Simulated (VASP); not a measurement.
# TaTi3 (I4/mmm) in VASP: further runs

The runs below take TaTi3 through single point, with PBEsol.

All numbers are computed with VASP 6.6.1; they aren't measurements. Logs are shortened: lines on timing, memory, paths and dates and some standing lists are left out, and cuts for length are marked.

### 1 The cell of the first run

It takes space group I4/mmm (No. 139, tetragonal). The conventional cell has a = 4.589 Å, b = 4.589 Å, c = 6.533 Å, α = 90.00°, β = 90.00°, γ = 90.00°. Ti (site symmetry -4m2) has 10 Ti at 2.82 to 3.27 Å and 4 Ta at 2.82 Å within 3.7 Å. Within 3.7 Å of Ti (site symmetry 4/mmm) lie 8 Ti at 2.82 Å and 6 Ta at 3.24 to 3.27 Å. Ta (site symmetry 4/mmm) has 14 Ti at 2.82 to 3.27 Å within 3.7 Å.

### 2 Single point, PBEsol

The input, INCAR:

```
PREC     = Accurate       # precision mode
ENCUT    = 520            # plane-wave cutoff, eV
EDIFF    = 1E-7           # SCF threshold, eV
ISMEAR   = -1             # smearing method
SIGMA    = 0.1            # smearing width, eV
LREAL    = False          # projectors in reciprocal space
LASPH    = True           # aspherical terms in the spheres
NELM     = 100            # most SCF steps
ALGO     = Normal         # electronic algorithm
ISIF     = 2              # what is computed and relaxed
LWAVE    = False          # write WAVECAR
LCHARG   = False          # write CHGCAR
GGA      = PS             # functional
NBANDS   = 32             # bands
```

The input, KPOINTS:

```
Automatic mesh
0
Gamma
  9 9 9
```

The input, POSCAR:

```
TaTi3
1.0
    0.0000000000      3.2447511467      3.2665280000
    3.2447511467      0.0000000000      3.2665280000
    3.2447511467      3.2447511467      0.0000000000
Ti Ta
3 1
Direct
    0.2500000000      0.2500000000      0.2500000000
    0.7500000000      0.7500000000      0.7500000000
    0.5000000000      0.5000000000      0.5000000000
    0.0000000000      0.0000000000      0.0000000000
```

Potentials or basis: VASP PAW PBE potentials, release 64 (Ti_sv, Ta_pv).

Launch:

```sh
cat potpaw_PBE.64/Ti_sv/POTCAR potpaw_PBE.64/Ta_pv/POTCAR > POTCAR
mpirun -np 1 vasp_std > vasp.out
```

OUTCAR:

```text
PREC = Accurate
   ENCUT = 520
   EDIFF = 1E-7
   ISMEAR = -1
   LREAL = False
   LASPH = True
   NELM = 100
   ISIF = 2
   GGA = PS

 ion  position               nearest neighbor table
   1  0.250  0.250  0.250-   4 2.82   4 2.82   4 2.82   3 2.82   3 2.82   3 2.82   4 2.82   3 2.82

   2  0.750  0.750  0.750-   3 2.82   3 2.82   3 2.82   4 2.82   4 2.82   4 2.82   4 2.82   3 2.82

   3  0.500  0.500  0.500-   1 2.82   1 2.82   1 2.82   2 2.82   2 2.82   2 2.82   2 2.82   1 2.82
                             4 3.24   4 3.24   4 3.24   4 3.24
   4  0.000  0.000  0.000-   2 2.82   2 2.82   2 2.82   1 2.82   1 2.82   1 2.82   2 2.82   1 2.82
                             3 3.24   3 3.24   3 3.24   3 3.24

  LATTYP: Found a body centered tetragonal cell.
 ALAT       =     4.5887710782
 C/A-ratio  =     1.4237049285

  Lattice vectors:

 A1 = (  -3.2447511467,   0.0000000000,   3.2665280000)
 A2 = (   3.2447511467,   0.0000000000,   3.2665280000)
 A3 = (   0.0000000000,   3.2447511467,  -3.2665280000)

Analysis of symmetry for initial positions (statically):
=====================================================================
 Subroutine PRICEL returns:
 Original cell was already a primitive cell.

 Routine SETGRP: Setting up the symmetry group for a
 body centered tetragonal supercell.

 Subroutine GETGRP returns: Found 16 space group operations
 (whereof 16 operations were pure point group operations)
 out of a pool of 16 trial point group operations.

The static configuration has the point symmetry D_4h.

Analysis of symmetry for dynamics (positions and initial velocities):
=====================================================================
 Subroutine PRICEL returns:
 Original cell was already a primitive cell.

 Routine SETGRP: Setting up the symmetry group for a
 body centered tetragonal supercell.

 Subroutine GETGRP returns: Found 16 space group operations
 (whereof 16 operations were pure point group operations)
 out of a pool of 16 trial point group operations.

The dynamic configuration has the point symmetry D_4h.

 Subroutine INISYM returns: Found 16 space group operations
 (whereof 16 operations are pure point group operations),
 and found     1 'primitive' translations

----------------------------------------------------------------------------------------

                                     Primitive cell

  volume of cell :      68.7827

  direct lattice vectors                    reciprocal lattice vectors
     0.000000000  3.244751147  3.266528000    -0.154095022  0.154095022  0.153067722
     3.244751147  0.000000000  3.266528000     0.154095022 -0.154095022  0.153067722
     3.244751147  3.244751147  0.000000000     0.154095022  0.154095022 -0.153067722

  length of vectors
     4.604195389  4.604195389  4.588771078     0.266308617  0.266308617  0.266308617

  position of ions in fractional coordinates (direct lattice)
     0.250000000  0.250000000  0.250000000
     0.750000000  0.750000000  0.750000000
     0.500000000  0.500000000  0.500000000
     0.000000000  0.000000000  0.000000000

  ion indices of the primitive-cell ions
   primitive index   ion index
                 1           1
                 2           2
                 3           3
                 4           4

----------------------------------------------------------------------------------------

 KPOINTS: Automatic mesh

Automatic generation of k-mesh.
 Grid dimensions read from file:
 generate k-points for:    9    9    9

 Generating k-lattice:

  Cartesian coordinates                     Fractional coordinates (reciprocal lattice)
    -0.017121669  0.017121669  0.017007525     0.111111111  0.000000000  0.000000000
     0.017121669 -0.017121669  0.017007525     0.000000000  0.111111111  0.000000000
     0.017121669  0.017121669 -0.017007525     0.000000000  0.000000000  0.111111111

  Length of vectors
     0.029589846  0.029589846  0.029589846

  Shift w.r.t. Gamma in fractional coordinates (k-lattice)
     0.000000000  0.000000000  0.000000000

 Subroutine IBZKPT returns following result:
 ===========================================

 Found     75 irreducible k-points:

 Following reciprocal coordinates:
            Coordinates               Weight
  0.000000  0.000000  0.000000      1.000000
  0.111111 -0.000000  0.000000      8.000000
  0.222222  0.000000  0.000000      8.000000
  0.333333 -0.000000  0.000000      8.000000
  0.444444  0.000000  0.000000      8.000000
  0.111111  0.111111  0.000000      2.000000
[... 16 lines left out ...]
 -0.333333  0.333333  0.000000      4.000000
  0.444444  0.444444  0.000000      2.000000
 [... further k-points ...]
   k-points           NKPTS =     75   k-points in BZ     NKDIM =     75   number of bands    NBANDS=     32
   number of dos      NEDOS =    301   number of ions     NIONS =      4
   total plane-waves  NPLWV =  46656
   dimension x,y,z NGX =    36 NGY =   36 NGZ =   36
   dimension x,y,z NGXF=    72 NGYF=   72 NGZF=   72
   ions per type =               3   1
   NGX,Y,Z   is equivalent  to a cutoff of  13.00, 13.00, 13.04 a.u.
   NGXF,Y,Z  is equivalent  to a cutoff of  26.00, 26.00, 26.08 a.u.
 SYSTEM =  unknown system
   PREC   = accura    normal or accurate (medium, high low for compatibility)
   ISTART =      0    job   : 0-new  1-cont  2-samecut
   ICHARG =      2    charge: 1-file 2-atom 10-const
   ISPIN  =      1    spin polarized calculation?
   LNONCOLLINEAR =      F non collinear calculations
   LSORBIT =      F    spin-orbit coupling
   LASPH  =      T    aspherical Exc in radial PAW
   ENCUT  =  520.0 eV  38.22 Ry    6.18 a.u.   8.56  8.56  8.53*2*pi/ulx,y,z
   NELM   =    100;   NELMIN=  2; NELMDL= -5     # of ELM steps
   EDIFF  = 0.1E-06   stopping-criterion for ELM
   LREAL  =      F    real-space projection
   EDIFFG = 0.1E-05   stopping-criterion for IOM
   NSW    =      0    number of steps for IOM
   IBRION =     -1    ionic relax: 0-MD 1-quasi-New 2-CG
   NFREE  =      0    steps in history (QN), initial steepest desc. (CG)
   ISIF   =      2    stress and relaxation
   ISYM   =      2    0-nonsym 1-usesym 2-fastsym
   POTIM  = 0.5000    time-step for ionic-motion
   TEBEG  =    0.0;   TEEND  =   0.0 temperature during run
   PSTRESS=    0.0 pullay stress
   NELECT =      47.0000    total number of electrons
   NUPDOWN=      -1.0000    fix difference up-down
   EMIN   =  10.00;   EMAX   =-10.00  energy-range for DOS
   EFERMI =   0.00;   METHOD = LEGACY
   ISMEAR =    -1;   SIGMA  =   0.10  broadening in eV -4-tet -1-fermi 0-gaus
   EFERMI_NEDOS =   21; number of points for ismear=-14 and -15
   IALGO  =     38    algorithm
   IMIX   =      4    mixing-type and parameters
     AMIX     =   0.40;   BMIX     =  1.00
     AMIX_MAG =   1.60;   BMIX_MAG =  1.00
  volume/ion in A,a.u.               =      17.20       116.04
  Fermi-wavevector in a.u.,A,eV,Ry     =   1.441942  2.724875 28.289180  2.079196
  Thomas-Fermi vector in A             =   2.560518
   LORBIT       =      0    0 simple, 1 ext, 2 COOP (PROOUT), +10 PAW based schemes
   GGA     = PS    functional components
   LHFCALC =     F    Hartree Fock is set to
   AEXX    =    0.0000 exact exchange contribution
   IVDW    =     0    specifies the selected vdW correction
   LEPSILON=     F    determine dielectric tensor
   LRPA    =     F    only Hartree local field effects (RPA)
 non-spin polarized calculation
  energy-cutoff  :      520.00
  volume of cell :       68.78
 maximum number of plane-waves:      1870
 NGX is ok and might be reduce to    36
   NGX = 17   NGY = 17   NGZ = 17

 number of electron      46.9999997 magnetization

 Free energy of the ion-electron system (eV)
  ---------------------------------------------------
  ext. energy  EPLUGINS =         0.00000000
  ---------------------------------------------------
  free energy    TOTEN  =       -37.33109565 eV

  energy without entropy =      -37.06359651  energy(sigma->0) =      -37.19734608

 E-fermi :   7.4785     XC(G=0): -12.0186

 val. band max:        7.4739288621   @ k =   0.4444   0.2222   0.1111
 cond. band min:       7.4851759526   @ k =  -0.4444   0.0000   0.2222
 fundamental gap:      0.0112470905
 Fermi energy:         7.4784588317

 k-point     1 :       0.0000    0.0000    0.0000
  band No.  band energies     occupation
      1     -48.8245      2.00000
      2     -48.5344      2.00000
      3     -48.5287      2.00000
      4     -26.1750      2.00000
      5     -26.1734      2.00000
      6     -26.1734      2.00000
[... 24 lines left out ...]
     31      10.7701      0.00000
     32      11.7042      0.00000

 k-point     2 :       0.1111   -0.0000    0.0000
  band No.  band energies     occupation
      1     -48.8223      2.00000
      2     -48.5357      2.00000
      3     -48.5297      2.00000
      4     -26.1773      2.00000
      5     -26.1759      2.00000
      6     -26.1753      2.00000
[... 24 lines left out ...]
     31      10.7505      0.00000
     32      11.3098      0.00000

 k-point     3 :       0.2222    0.0000    0.0000
  band No.  band energies     occupation
      1     -48.8167      2.00000
      2     -48.5390      2.00000
      3     -48.5325      2.00000
      4     -26.1837      2.00000
      5     -26.1823      2.00000
      6     -26.1786      2.00000
[... 24 lines left out ...]
     31      10.6655      0.00000
     32      10.6899      0.00000

 k-point     4 :       0.3333   -0.0000    0.0000
  band No.  band energies     occupation
      1     -48.8100      2.00000
      2     -48.5426      2.00000
      3     -48.5359      2.00000
      4     -26.1909      2.00000
      5     -26.1894      2.00000
      6     -26.1781      2.00000
[... 654 lines left out ...]
     31      10.3673      0.00000
     32      10.5296      0.00000

 k-point    23 :      -0.3333    0.3333    0.0000
  band No.  band energies     occupation
      1     -48.7998      2.00000
      2     -48.5460      2.00000
      3     -48.5432      2.00000
      4     -26.2173      2.00000
      5     -26.2006      2.00000
      6     -26.1812      2.00000
[... 24 lines left out ...]
     31      10.2975      0.00000
     32      10.6963      0.00000

 k-point    24 :       0.4444    0.4444    0.0000
  band No.  band energies     occupation
      1     -48.7989      2.00000
      2     -48.5514      2.00000
      3     -48.5388      2.00000
      4     -26.2402      2.00000
      5     -26.2402      2.00000
      6     -26.1440      2.00000
[... 24 lines left out ...]
     31      10.1980      0.00000
     32      10.3424      0.00000

 [... further k-points ...]

------------------------ aborting loop because EDIFF is reached ----------------------------------------

  FORCE on cell =-STRESS in cart. coord.  units (eV):
  Direction    XX          YY          ZZ          XY          YZ          ZX
  --------------------------------------------------------------------------------------
  -------------------------------------------------------------------------------------
  Total       -1.5428901     -1.5428901     -1.5877150      0.0000000      0.0000000      0.0000000
  in kB      -35.9390335    -35.9390335    -36.9831547      0.0000000      0.0000000      0.0000000
  external PRESSURE =     -36.2870739 kB  Pullay stress =       0.0000000 kB

 VOLUME and BASIS-vectors are now :
 -----------------------------------------------------------------------------
  energy-cutoff  :      520.00
  volume of cell :       68.78
      direct lattice vectors                 reciprocal lattice vectors
     0.000000000  3.244751147  3.266528000    -0.154095022  0.154095022  0.153067722
     3.244751147  0.000000000  3.266528000     0.154095022 -0.154095022  0.153067722
     3.244751147  3.244751147  0.000000000     0.154095022  0.154095022 -0.153067722

 POSITION                                       TOTAL-FORCE (eV/Angst)
 -----------------------------------------------------------------------------------
      1.62238      1.62238      1.63326        -0.000000     -0.000000      0.000000
      4.86713      4.86713      4.89979         0.000000      0.000000      0.000000
      3.24475      3.24475      3.26653        -0.000000     -0.000000     -0.000000
      0.00000      0.00000      0.00000        -0.000000     -0.000000     -0.000000
 -----------------------------------------------------------------------------------
    total drift:                                0.000000      0.000000      0.000000

  FREE ENERGIE OF THE ION-ELECTRON SYSTEM (eV)
  ---------------------------------------------------
  free  energy   TOTEN  =       -37.3310956495 eV

  energy  without entropy=      -37.0635965094  energy(sigma->0) =      -37.19734608
```

Run time: 4.1 min. Hardware: 1 thread of AMD EPYC 7R43 (Zen 3), shared host; peak memory 0.26 GiB.

Results:

```
Free energy            : -37.3311 eV
Pressure               : -3.6 GPa
Band gap on the k mesh : zero (an odd number of electrons rules out a gap without spin polarisation)
```

Levels at points of the mesh, in eV from the Fermi level:
```
           k point  band 20  band 21  band 22  band 23  band 24  band 25  band 26  band 27
(0.00, 0.00, 0.00)    -1.10    -1.10    -0.52    -0.49    -0.49     0.93     0.93     0.98
```

Caveat: the cell stands under tension; the PAW data sets were made with another functional, which shifts forces and pressure a little; spin-orbit coupling is left out, which moves the levels of the heavy elements.

### 3 Single point, PBEsol

This run uses another cell than the first one, of 17.31 Å³/atom.

The input, INCAR:

```
SYSTEM = TaTi3
PREC     = Accurate       ! precision mode
ENCUT    = 520            ! plane-wave cutoff, eV
EDIFF    = 1E-6           ! SCF threshold, eV
ISMEAR   = -1             ! smearing method
SIGMA    = 0.1            ! smearing width, eV
LREAL    = .FALSE.        ! projectors in reciprocal space
LASPH    = .TRUE.         ! aspherical terms in the spheres
NELM     = 100            ! most SCF steps
ALGO     = Normal         ! electronic algorithm
ISIF     = 2              ! what is computed and relaxed
LWAVE    = .FALSE.        ! write WAVECAR
LCHARG   = .TRUE.         ! write CHGCAR
GGA      = PS             ! functional
LELF     = .TRUE.         ! ELF
LVHAR    = .TRUE.       
NBANDS   = 32             ! bands
```

The input, KPOINTS:

```
Automatic mesh
0
G
  9 9 9
  0 0 0
```

The input, POSCAR:

```
TaTi3
1.0
    0.0000000000      3.2556395733      3.2665280000
    3.2556395733      0.0000000000      3.2665280000
    3.2556395733      3.2556395733      0.0000000000
Ti Ta
3 1
Direct
    0.2500000000      0.2500000000      0.2500000000
    0.7500000000      0.7500000000      0.7500000000
    0.5000000000      0.5000000000      0.5000000000
    0.0000000000      0.0000000000      0.0000000000
```

Potentials or basis: VASP PAW PBE potentials, release 64 (Ti_sv, Ta_pv).

Launch:

```sh
cat potpaw_PBE.64/Ti_sv/POTCAR potpaw_PBE.64/Ta_pv/POTCAR > POTCAR
mpirun -np 1 vasp_std > vasp.out
```

It took 4 min on 1 thread of AMD EPYC 7R43 (Zen 3), shared host; peak memory 0.27 GiB.

The run converged. Its results:

| Item | Value |
| --- | --- |
| Free energy | -37.3197 eV |
| Pressure | -4.4 GPa |
| Band gap on the k mesh | zero (an odd number of electrons rules out a gap without spin polarisation) |

Levels at points of the mesh, in eV from the Fermi level:
```tsv
k point	band 19	band 20	band 21	band 22	band 23	band 24	band 25	band 26	band 27	band 28
(0.00, 0.00, 0.00)	-1.11	-1.09	-1.09	-0.51	-0.50	-0.50	0.93	0.93	0.96	2.79
```

Caveat: the cell stands under tension; the PAW data sets were made with another functional, which shifts forces and pressure a little; spin-orbit coupling is left out, which moves the levels of the heavy elements.

The gap in the log of VASP goes by the Fermi energy; the results here count the filled bands.